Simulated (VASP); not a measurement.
Here is a VASP 6.6.1 calculation.

INCAR

```
SYSTEM = LuPd
ALGO     = Normal         ! electronic algorithm
EDIFF    = 1E-6           ! SCF threshold, eV
ENCUT    = 520            ! plane-wave cutoff, eV
GGA      = CA             ! functional
ISIF     = 2              ! what is computed and relaxed
ISMEAR   = 1              ! smearing method
LASPH    = .TRUE.         ! aspherical terms in the spheres
LCHARG   = .TRUE.         ! write CHGCAR
LELF     = .TRUE.         ! ELF
LREAL    = .FALSE.        ! projectors in reciprocal space
LVHAR    = .TRUE.       
LWAVE    = .FALSE.        ! write WAVECAR
NBANDS   = 24             ! bands
NELM     = 100            ! most SCF steps
PREC     = Accurate       ! precision mode
SIGMA    = 0.1            ! smearing width, eV
```

KPOINTS

```
k-points
0
G
  14 14 14
  0 0 0
```

Contents of POSCAR:

```
LuPd
1.0
    3.3470347867      0.0000000000      0.0000000000
    0.0000000000      3.3470347867      0.0000000000
    0.0000000000      0.0000000000      3.3470347867
Lu Pd
1 1
Direct
    0.0000000000      0.0000000000      0.0000000000
    0.5000000000      0.5000000000      0.5000000000
```

Potentials or basis: VASP PAW PBE potentials, release 64 (Lu, Pd).

Launch:

```console
$ cat potpaw_PBE.64/Lu/POTCAR potpaw_PBE.64/Pd/POTCAR > POTCAR
$ mpirun -np 1 vasp_std > vasp.out
```

(1) What does it give for the pressure?

Results:

(1) 0.7 GPa.

Caveat: the PAW data sets were made with another functional, which shifts forces and pressure a little.

The LDA single point behind this (2 atoms in its input) took 71 s of wall time on one MPI rank of AMD EPYC 9R45 (Zen 5). The host was shared with other jobs, which can slow a run.
